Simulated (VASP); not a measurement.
# MgRe2: convergence with the speed settings and SCF threshold

How sensitive are energy, pressure and forces of MgRe2 to the speed settings and SCF threshold? The atoms are off their equilibrium sites, so that forces can be compared too. The series runs use PBE, on a cell relaxed with PBE. The speed settings tried: KPAR = 1, NCORE = 1; KPAR = 1, NCORE = 2; KPAR = 1, NCORE = 8; KPAR = 2, NCORE = 1; KPAR = 2, NCORE = 4; KPAR = 8, NCORE = 1; LREAL = Auto; NSIM = 1; NSIM = 8; ALGO = Fast; ISYM = 0; PREC = Normal; LPLANE = .FALSE.. The SCF threshold tried: EDIFF = 0.01; EDIFF = 0.001; EDIFF = 1E-04; EDIFF = 1E-05; EDIFF = 1E-06; EDIFF = 1E-08. The cell is invented: it takes the structure of a Materials Project entry for MgPt2 (space group 189 there), with some of its atoms replaced by other elements, volume scaled by an estimate. It may not be a known or stable phase.

Program: VASP 6.6.1. Level of theory: PBE; plane waves and PAW (Re, Mg); invented cell. Results are calculated unless marked as measured.

Most raw output is cut from this account.

**1. Set-up**

Before any relaxation, the start is as follows. It takes space group P-62m (No. 189, hexagonal). Conventional cell: a = 4.908 Å, b = 4.908 Å, c = 4.575 Å, α = 90.00°, β = 90.00°, γ = 120.00°. Re has 6 Re at 2.81 Å and 6 Mg at 2.83 Å nearest. Nearest to Re lie 4 Mg at 2.81 Å and 8 Re at 2.81 to 2.84 Å. Nearest to Mg lie 9 Re at 2.81 to 2.83 Å and 3 Mg at 2.83 Å. It derives from MgPt2. it takes the structure of a Materials Project entry for MgPt2 (space group 189 there), with some of its atoms replaced by other elements, volume scaled by an estimate. Farther neighbours are not listed.

Structure file:

```cif
data_structure
_symmetry_space_group_name_H-M 'P 1'
_symmetry_Int_Tables_number 1
_cell_length_a 4.9083
_cell_length_b 4.9083
_cell_length_c 4.5748
_cell_angle_alpha 90.000
_cell_angle_beta 90.000
_cell_angle_gamma 120.000
_cell_volume 95.45
loop_
_atom_site_label
_atom_site_type_symbol
_atom_site_fract_x
_atom_site_fract_y
_atom_site_fract_z
_atom_site_occupancy
Re1 Re 0.00000 0.00000 0.50000 1
Re2 Re 0.00000 0.33382 0.00000 1
Re3 Re 0.33382 0.00000 0.00000 1
Re4 Re 0.66618 0.66618 0.00000 1
Mg5 Mg 0.33333 0.66667 0.50000 1
Mg6 Mg 0.66667 0.33333 0.50000 1
```

**2. Rough relaxation of the start cell**

The start is only an estimate, so a cheap relaxation brings it near a minimum before any careful run. PBE, the usual starting point, adds the gradient of the density.

The input, INCAR:

```
SYSTEM = MgRe2
PREC = Normal
ENCUT = 400
EDIFF = 1E-05
NELM = 60
ISMEAR = -1
SIGMA = 0.05
LREAL = .FALSE.
ALGO = Fast
GGA = PE
NBANDS = 22
LORBIT = 11
LWAVE = .FALSE.
LCHARG = .FALSE.
KPAR = 8
IBRION = 2
NSW = 40
ISIF = 3
EDIFFG = -0.04
```

The input, POSCAR:

```
MgRe2
1.0
    4.9083000000      0.0000000000      0.0000000000
   -2.4541500000      4.2507120000      0.0000000000
    0.0000000000      0.0000000000      4.5747870000
Re Mg
4 2
Direct
    0.0000000000      0.0000000000      0.5000000000
    0.0000000000      0.3338172000      0.0000000000
    0.3338172000      0.0000000000      0.0000000000
    0.6661828000      0.6661828000      0.0000000000
    0.3333333300      0.6666666700      0.5000000000
    0.6666666700      0.3333333300      0.5000000000
```

The input, KPOINTS:

```
Automatic mesh
0
Gamma
4 4 4
0 0 0
```

PAW data sets: Re and Mg (PBE family, release 64).

Launch:

```console
mpirun -np 8 vasp_std
```

Elapsed: 15 s, on 8 MPI ranks of AMD EPYC 7R43, shared host; peak memory 1.1 GiB.

The k-mesh is coarse for a metal. This relaxation is a rough one on cheap settings, only to bring the start near its minimum. The data set Re keeps the semicore shell frozen, which is cheaper and a little less accurate. The run keeps the 12 symmetry operations of its start, so it cannot find a distortion of lower symmetry.

The steps of the relaxation:

```csv
step,energy less that of the first step (eV),largest force (eV/Å),pressure (GPa),volume (Å³)
1,0.0000,0.4924,-7.40,95.45
2,0.3097,0.4269,20.58,85.65
3,-0.0876,0.2771,0.19,92.17
4,-0.0876,0.2625,0.26,92.10
5,-0.0876,0.2436,0.39,92.00
6,-0.0941,0.0577,0.34,92.20
7,-0.0943,0.0167,0.31,92.24
8,-0.0944,0.0292,0.32,92.25
9,-0.0944,0.0084,0.27,92.26
```

```csv
"conventional cell, symmetrised",before,after,change
a (Å),4.908,4.838,-1.4 %
b (Å),4.908,4.838,-1.4 %
c (Å),4.575,4.552,-0.5 %
volume (Å³/atom),15.91,15.38,-3.3 %
```

The atoms that moved most (Å, as changes of fractional coordinates times the final cell):

```csv
atom,dx,dy,dz,length
Re3,-0.021,0.000,0.000,0.021
Re2,0.010,-0.018,0.000,0.021
Re4,0.010,0.018,0.000,0.021
```

The relaxed structure:

```xyz
6
Lattice="4.8376 0.0000 0.0000 -2.4188 4.1895 0.0000 0.0000 0.0000 4.5520" Properties=species:S:1:pos:R:3 pbc="T T T"
Re    0.0000    0.0000    2.2760
Re   -0.7969    1.3803    0.0000
Re    1.5939    0.0000    0.0000
Re    1.6219    2.8091    0.0000
Mg    0.0000    2.7930    2.2760
Mg    2.4188    1.3965    2.2760
```

This step gave:

```yaml
electrons: 32
bands: 22
irreducible_k_points: 12
symmetry_operations: 12
free_energy_toten: -50.6890 eV
energy_at_zero_smearing: -50.6694 eV
fermi_energy: 6.421 eV
pressure: 0.2743 GPa
metallic: yes
scf_cycles_over_all_ionic_steps: 70
```

It ends with a largest force of 0.008 eV/Å and a pressure of 0.27 GPa.

**3. Second relaxation**

A relaxation keeps the plane waves of the cell it began with, so it is repeated from the new cell, on a basis made for it.

INCAR is that of step 2.

The input, POSCAR:

```
MgRe2
1.0
    4.8375835716      0.0000000000      0.0000000000
   -2.4187917858      4.1894697976      0.0000000000
    0.0000000000      0.0000000000      4.5520362311
Re Mg
4 2
Direct
    0.0000000000      0.0000000000      0.5000000000
    1.0000000000      0.3294763788      0.0000000000
    0.3294763788      0.0000000000      0.0000000000
    0.6705236212      0.6705236212      0.0000000000
    0.3333333300      0.6666666700      0.5000000000
    0.6666666700      0.3333333300      0.5000000000
```

KPOINTS is that of step 2.

Launch:

```console
mpirun -np 8 vasp_std
```

It took 7.8 s on 8 MPI ranks; peak memory 1.1 GiB; 56 s of CPU time.

Little changed from the start: no atom moved by 0.005 Å and no cell edge by 0.1 %.

This step gave:

- free energy (TOTEN): -50.6883 eV
- energy at zero smearing: -50.6686 eV
- Fermi energy: 6.403 eV
- pressure: -0.1747 GPa
- SCF cycles over all ionic steps: 33

It ends with a largest force of 0.038 eV/Å and a pressure of -0.17 GPa.

**4. Speed settings: KPAR = 1, NCORE = 1**

KPAR splits the ranks over k-points and NCORE shares a band among ranks; these and NSIM or LPLANE change the time, not the physics, while LREAL, PREC, ALGO and ISYM can move both.

The input, INCAR:

```
SYSTEM = MgRe2
PREC = Accurate
ENCUT = 400
EDIFF = 1E-06
NELM = 100
ISMEAR = -1
SIGMA = 0.05
LREAL = .FALSE.
ALGO = Normal
GGA = PE
NBANDS = 22
LORBIT = 11
LWAVE = .FALSE.
LCHARG = .FALSE.
KPAR = 1
NCORE = 1
ISIF = 2
```

The input, POSCAR:

```
MgRe2
1.0
    4.8419772759      0.0000000000      0.0000000000
   -2.4209886380      4.1932748559      0.0000000000
    0.0000000000      0.0000000000      4.5511112812
Re Mg
4 2
Direct
    0.0111840000      0.0025850000      0.5014840000
    0.0032850000      0.3363670000      0.0052090000
    0.3389800000      0.0148830000     -0.0059470000
    0.6716650000      0.6627630000      0.0009430000
    0.3237780000      0.6646010000      0.4976600000
    0.6572690000      0.3349240000      0.5075170000
```

The input, KPOINTS:

```
Automatic mesh
0
Gamma
5 5 4
0 0 0
```

The structure was displaced a little from the last result, to break its symmetry.

Launch:

```console
mpirun -np 8 vasp_std
```

Elapsed: 18 s, on 8 MPI ranks; peak memory 0.83 GiB.

This step gave:

```
SCF cycles              : 15
bands                   : 24
irreducible k-points    : 51
symmetry operations     : 1
free energy (TOTEN)     : -50.5871 eV
energy at zero smearing : -50.5729 eV
Fermi energy            : 6.377 eV
pressure                : -0.003523 GPa
```

The series starts at -8.4288 eV an atom and 0.00 GPa, after 15 cycles in 18 s.

**5. Speed settings: KPAR = 1, NCORE = 2**

INCAR, as its differences from that of step 4:

```diff
@@ -15,3 +15,3 @@
 KPAR = 1
-NCORE = 1
+NCORE = 2
 ISIF = 2
```

POSCAR is that of step 4.

KPOINTS is that of step 4.

Launch:

```console
mpirun -np 8 vasp_std
```

The job ended after 17 s (8 MPI ranks; peak memory 0.71 GiB).

Against the first of the series the energy stays within 0.01 meV an atom and the pressure within 0.01 GPa, after 15 cycles in 17 s.

**6. Speed settings: KPAR = 1, NCORE = 8**

INCAR, as its differences from that of step 5:

```diff
@@ -15,3 +15,3 @@
 KPAR = 1
-NCORE = 2
+NCORE = 8
 ISIF = 2
```

POSCAR is that of step 5.

KPOINTS is that of step 5.

Launch:

```console
mpirun -np 8 vasp_std
```

It took 18 s on 8 MPI ranks; peak memory 0.66 GiB; 2.3 min of CPU time.

Against the first of the series the energy stays within 0.01 meV an atom and the pressure within 0.01 GPa, after 15 cycles in 18 s.

**7. Speed settings: KPAR = 2, NCORE = 1**

INCAR, as its differences from that of step 6:

```diff
@@ -14,4 +14,4 @@
 LCHARG = .FALSE.
-KPAR = 1
-NCORE = 8
+KPAR = 2
+NCORE = 1
 ISIF = 2
```

POSCAR is that of step 6.

KPOINTS is that of step 6.

Launch:

```console
mpirun -np 8 vasp_std
```

Wall time 17 s (8 MPI ranks); peak memory 0.99 GiB; 2.1 min of CPU time.

Against the first of the series the energy stays within 0.01 meV an atom and the pressure within 0.01 GPa, after 15 cycles in 17 s.

**8. Speed settings: KPAR = 2, NCORE = 4**

INCAR, as its differences from that of step 7:

```diff
@@ -15,3 +15,3 @@
 KPAR = 2
-NCORE = 1
+NCORE = 4
 ISIF = 2
```

POSCAR is that of step 7.

KPOINTS is that of step 7.

Launch:

```console
mpirun -np 8 vasp_std
```

Run time: 14 s. Hardware: 8 MPI ranks; peak memory 0.82 GiB; 1.8 min of CPU time.

Against the first of the series the energy stays within 0.01 meV an atom and the pressure within 0.01 GPa, after 15 cycles in 14 s.

**9. Speed settings: KPAR = 8, NCORE = 1**

INCAR, as its differences from that of step 8:

```diff
@@ -14,4 +14,4 @@
 LCHARG = .FALSE.
-KPAR = 2
-NCORE = 4
+KPAR = 8
+NCORE = 1
 ISIF = 2
```

POSCAR is that of step 8.

KPOINTS is that of step 8.

Launch:

```console
mpirun -np 8 vasp_std
```

The job ended after 18 s (8 MPI ranks; peak memory 1.5 GiB).

Against the first of the series the energy stays within 0.01 meV an atom and the pressure within 0.01 GPa, after 15 cycles in 18 s.

**10. Speed settings: LREAL = Auto**

INCAR, as its differences from that of step 9:

```diff
@@ -7,3 +7,3 @@
 SIGMA = 0.05
-LREAL = .FALSE.
+LREAL = Auto
 ALGO = Normal
@@ -15,3 +15,2 @@
 KPAR = 8
-NCORE = 1
 ISIF = 2
```

POSCAR is that of step 9.

KPOINTS is that of step 9.

Launch:

```console
mpirun -np 8 vasp_std
```

Wall time 31 s (8 MPI ranks); peak memory 1.4 GiB; 4 min of CPU time.

Against the first of the series the energy moves by +0.05 meV an atom while the pressure stays within 0.01 GPa, after 16 cycles in 31 s.

**11. Speed settings: NSIM = 1**

INCAR, as its differences from that of step 10:

```diff
@@ -7,3 +7,3 @@
 SIGMA = 0.05
-LREAL = Auto
+LREAL = .FALSE.
 ALGO = Normal
@@ -16 +16,2 @@
 ISIF = 2
+NSIM = 1
```

POSCAR is that of step 10.

KPOINTS is that of step 10.

Launch:

```console
mpirun -np 8 vasp_std
```

Elapsed: 17 s, on 8 MPI ranks; peak memory 1.4 GiB.

Against the first of the series the energy stays within 0.01 meV an atom; the pressure moves by +0.01 GPa, after 16 cycles in 17 s.

**12. Speed settings: NSIM = 8**

INCAR, as its differences from that of step 11:

```diff
@@ -16,2 +16,2 @@
 ISIF = 2
-NSIM = 1
+NSIM = 8
```

POSCAR is that of step 11.

KPOINTS is that of step 11.

Launch:

```console
mpirun -np 8 vasp_std
```

The job ended after 19 s (8 MPI ranks; peak memory 1.5 GiB; 2.5 min of CPU time).

Against the first of the series the energy stays within 0.01 meV an atom and the pressure within 0.01 GPa, after 14 cycles in 19 s.

**13. Speed settings: ALGO = Fast**

INCAR, as its differences from that of step 12:

```diff
@@ -8,3 +8,3 @@
 LREAL = .FALSE.
-ALGO = Normal
+ALGO = Fast
 GGA = PE
@@ -16,2 +16 @@
 ISIF = 2
-NSIM = 8
```

POSCAR is that of step 12.

KPOINTS is that of step 12.

Launch:

```console
mpirun -np 8 vasp_std
```

The job ended after 30 s (8 MPI ranks; peak memory 1.5 GiB).

Against the first of the series the energy stays within 0.01 meV an atom; the pressure moves by +0.01 GPa, after 26 cycles in 30 s.

**14. Speed settings: ISYM = 0**

INCAR, as its differences from that of step 13:

```diff
@@ -8,3 +8,3 @@
 LREAL = .FALSE.
-ALGO = Fast
+ALGO = Normal
 GGA = PE
@@ -16 +16,2 @@
 ISIF = 2
+ISYM = 0
```

POSCAR is that of step 13.

KPOINTS is that of step 13.

Launch:

```console
mpirun -np 8 vasp_std
```

Run time: 19 s. Hardware: 8 MPI ranks; peak memory 1.5 GiB.

Against the first of the series the energy stays within 0.01 meV an atom and the pressure within 0.01 GPa, after 15 cycles in 19 s.

**15. Speed settings: PREC = Normal**

INCAR, as its differences from that of step 14:

```diff
@@ -1,3 +1,3 @@
 SYSTEM = MgRe2
-PREC = Accurate
+PREC = Normal
 ENCUT = 400
@@ -16,2 +16 @@
 ISIF = 2
-ISYM = 0
```

POSCAR is that of step 14.

KPOINTS is that of step 14.

Launch:

```console
mpirun -np 8 vasp_std
```

Run time: 12 s. Hardware: 8 MPI ranks; peak memory 1.2 GiB.

Against the first of the series the energy stays within 0.01 meV an atom and the pressure within 0.01 GPa, after 15 cycles in 12 s.

**16. Speed settings: LPLANE off**

INCAR, as its differences from that of step 15:

```diff
@@ -1,3 +1,3 @@
 SYSTEM = MgRe2
-PREC = Normal
+PREC = Accurate
 ENCUT = 400
@@ -16 +16,2 @@
 ISIF = 2
+LPLANE = .FALSE.
```

POSCAR is that of step 15.

KPOINTS is that of step 15.

Launch:

```console
mpirun -np 8 vasp_std
```

Wall time 19 s (8 MPI ranks); peak memory 1.6 GiB; 2.4 min of CPU time.

Against the first of the series the energy stays within 0.01 meV an atom and the pressure within 0.01 GPa, after 15 cycles in 19 s.

**17. The speed settings series as a table**

This step: convergence of PBE results with the speed; plane waves and PAW; invented cell (VASP 6.6.1).

No new run; the numbers come from the runs before.

Differences are taken from the run with PREC = Normal. Results of the series, by row:

| setting | status | energy less the reference (meV/atom) | pressure (GPa) | largest force difference (meV/Å) | SCF cycles | wall time (s) |
| --- | --- | --- | --- | --- | --- | --- |
| KPAR = 1, NCORE = 1 | converged | -0.003015 | -0.003523 | 0.35 | 15 | 18 |
| KPAR = 1, NCORE = 2 | converged | -0.003015 | -0.003523 | 0.35 | 15 | 17.4 |
| KPAR = 1, NCORE = 8 | converged | -0.002757 | 0.001279 | 0.107 | 15 | 18.2 |
| KPAR = 2, NCORE = 1 | converged | -0.003015 | -0.003523 | 0.35 | 15 | 16.6 |
| KPAR = 2, NCORE = 4 | converged | -0.002757 | 0.001279 | 0.107 | 15 | 14.2 |
| KPAR = 8, NCORE = 1 | converged | -0.002757 | 0.001279 | 0.107 | 15 | 17.6 |
| LREAL = Auto | converged | 0.04962 | 8.58e-4 | 3.197 | 16 | 31 |
| NSIM = 1 | converged | -0.0028 | 0.006303 | 1.857 | 16 | 17.4 |
| NSIM = 8 | converged | -0.003772 | -0.002858 | 1.251 | 14 | 19.4 |
| ALGO = Fast | converged | -0.002955 | 0.01002 | 1.607 | 26 | 30 |
| ISYM = 0 | converged | -0.002757 | 0.001279 | 0.107 | 15 | 19.4 |
| PREC = Normal | converged | 0 | 0.001189 | 0 | 15 | 11.8 |
| LPLANE = .FALSE. | converged | -0.002757 | 0.001279 | 0.107 | 15 | 18.6 |

**18. SCF threshold: EDIFF = 0.01**

This step: PBE; plane waves and PAW (Re, Mg); invented cell (VASP 6.6.1).

EDIFF stops the electronic loop; forces need it tighter than energies do.

INCAR, as its differences from that of step 16:

```diff
@@ -3,3 +3,3 @@
 ENCUT = 400
-EDIFF = 1E-06
+EDIFF = 0.01
 NELM = 100
@@ -16,2 +16 @@
 ISIF = 2
-LPLANE = .FALSE.
```

POSCAR is that of step 16.

KPOINTS is that of step 16.

Launch:

```console
mpirun -np 8 vasp_std
```

Elapsed: 13 s, on 8 MPI ranks; peak memory 1.5 GiB.

Numbers from this step:

```yaml
scf_cycles: 10
energy_at_zero_smearing: -50.5730 eV
fermi_energy: 6.375 eV
pressure: -0.5113 GPa
```

The series starts at -8.4288 eV an atom and -0.51 GPa, after 10 cycles in 13 s.

**19. SCF threshold: EDIFF = 0.001**

INCAR, as its differences from that of step 18:

```diff
@@ -3,3 +3,3 @@
 ENCUT = 400
-EDIFF = 0.01
+EDIFF = 0.001
 NELM = 100
```

POSCAR is that of step 18.

KPOINTS is that of step 18.

Launch:

```console
mpirun -np 8 vasp_std
```

Elapsed: 15 s, on 8 MPI ranks; peak memory 1.5 GiB.

Against the run before the energy moves by +0.03 meV an atom and the pressure by +0.39 GPa, after 12 cycles in 15 s.

**20. SCF threshold: EDIFF = 1E-04**

INCAR, as its differences from that of step 19:

```diff
@@ -3,3 +3,3 @@
 ENCUT = 400
-EDIFF = 0.001
+EDIFF = 1E-04
 NELM = 100
```

POSCAR is that of step 19.

KPOINTS is that of step 19.

Launch:

```console
mpirun -np 8 vasp_std
```

Run time: 16 s. Hardware: 8 MPI ranks; peak memory 1.5 GiB; 2 min of CPU time.

Against the run before the energy stays within 0.01 meV an atom; the pressure moves by +0.14 GPa, after 13 cycles in 16 s.

**21. SCF threshold: EDIFF = 1E-05**

INCAR, as its differences from that of step 20:

```diff
@@ -3,3 +3,3 @@
 ENCUT = 400
-EDIFF = 1E-04
+EDIFF = 1E-05
 NELM = 100
```

POSCAR is that of step 20.

KPOINTS is that of step 20.

Launch:

```console
mpirun -np 8 vasp_std
```

Elapsed: 16 s, on 8 MPI ranks; peak memory 1.6 GiB; 2.1 min of CPU time.

Against the run before the energy moves by -0.01 meV an atom and the pressure by +0.04 GPa, after 13 cycles in 16 s.

**22. SCF threshold: EDIFF = 1E-06**

INCAR, as its differences from that of step 21:

```diff
@@ -3,3 +3,3 @@
 ENCUT = 400
-EDIFF = 1E-05
+EDIFF = 1E-06
 NELM = 100
```

POSCAR is that of step 21.

KPOINTS is that of step 21.

Launch:

```console
mpirun -np 8 vasp_std
```

Run time: 18 s. Hardware: 8 MPI ranks; peak memory 1.5 GiB.

Against the run before the energy moves by -0.01 meV an atom and the pressure by -0.06 GPa, after 15 cycles in 18 s.

**23. SCF threshold: EDIFF = 1E-08**

INCAR, as its differences from that of step 22:

```diff
@@ -3,3 +3,3 @@
 ENCUT = 400
-EDIFF = 1E-06
+EDIFF = 1E-08
 NELM = 100
```

POSCAR is that of step 22.

KPOINTS is that of step 22.

Launch:

```console
mpirun -np 8 vasp_std
```

Wall time 23 s (8 MPI ranks); peak memory 1.5 GiB.

Against the run before the energy stays within 0.01 meV an atom and the pressure within 0.01 GPa, after 19 cycles in 23 s.

**24. The SCF threshold series as a table**

This step: convergence of PBE results with the threshold; plane waves and PAW; invented cell (VASP 6.6.1).

No new run; the numbers come from the runs before.

Differences are taken from the run with EDIFF = 1E-08. Results of the series, by row:

```
      setting     status  energy less the reference (meV/atom)  pressure (GPa)  largest force difference (meV/Å)  SCF cycles  wall time (s)
 EDIFF = 0.01  converged                              -0.01081         -0.5113                             43.08          10           13.4
EDIFF = 0.001  converged                               0.02032         -0.1256                             6.708          12           14.6
EDIFF = 1E-04  converged                               0.01668         0.01568                             9.722          13             16
EDIFF = 1E-05  converged                              0.006925          0.0577                             1.941          13           16.2
EDIFF = 1E-06  converged                               0.00115        0.001279                             1.472          15           18.2
EDIFF = 1E-08  converged                                     0        0.004401                                 0          19             23
```

**25. Results**

| Item | Value |
| --- | --- |
| fastest of the speed settings | PREC = Normal (12 s) |
| slowest of the speed settings | LREAL = Auto (31 s) |
| spread of the pressure over the speed settings | 0.0135 GPa |
| spread of the energy over the speed settings | 0.0534 meV/atom |
| SCF threshold from which the energy stays within 10 meV/atom of the reference | EDIFF = 0.01 |
| SCF threshold from which the energy stays within 1 meV/atom of the reference | EDIFF = 0.01 |
| SCF threshold from which the pressure stays within 0.2 GPa of the reference | EDIFF = 0.001 |
| spread of the pressure over the SCF threshold | 0.569 GPa |
| spread of the energy over the SCF threshold | 0.0311 meV/atom |

All speed settings that converged agree within 0.05 meV an atom. No setting beats the 12 s of PREC = Normal by a fifth or more; the slowest converged run is LREAL = Auto, at 31 s. On a shared host such times are rough. From EDIFF = 0.01 on, the energy stays within 1 meV an atom of the reference, at 58 % of its time. The pressure holds within 0.2 GPa from EDIFF = 0.001 on. The loosest stop saves 9 of 19 cycles and costs -0.0 meV an atom, -0.52 GPa, 43.1 meV/Å in forces.

[Lines on the potential files, build, host, timing and source positions are cut from VASP's logs without a mark.]

[Logs are printed without paths, hosts, clocks, repeated set-up lines and the standing remarks that a program may print on its own settings, such as how far it seeks lower states.]

[Hosts, paths, dates, database ids (printed as entryN), source tags and the programs' standing remarks are cut or masked in the printed files.]

[A measured line is paired with the nearest computed mode of its activity, which favours agreement.]

[In band tables of VASP the shares of atoms and orbitals are scaled to a sum of 1 inside the atoms' spheres.]
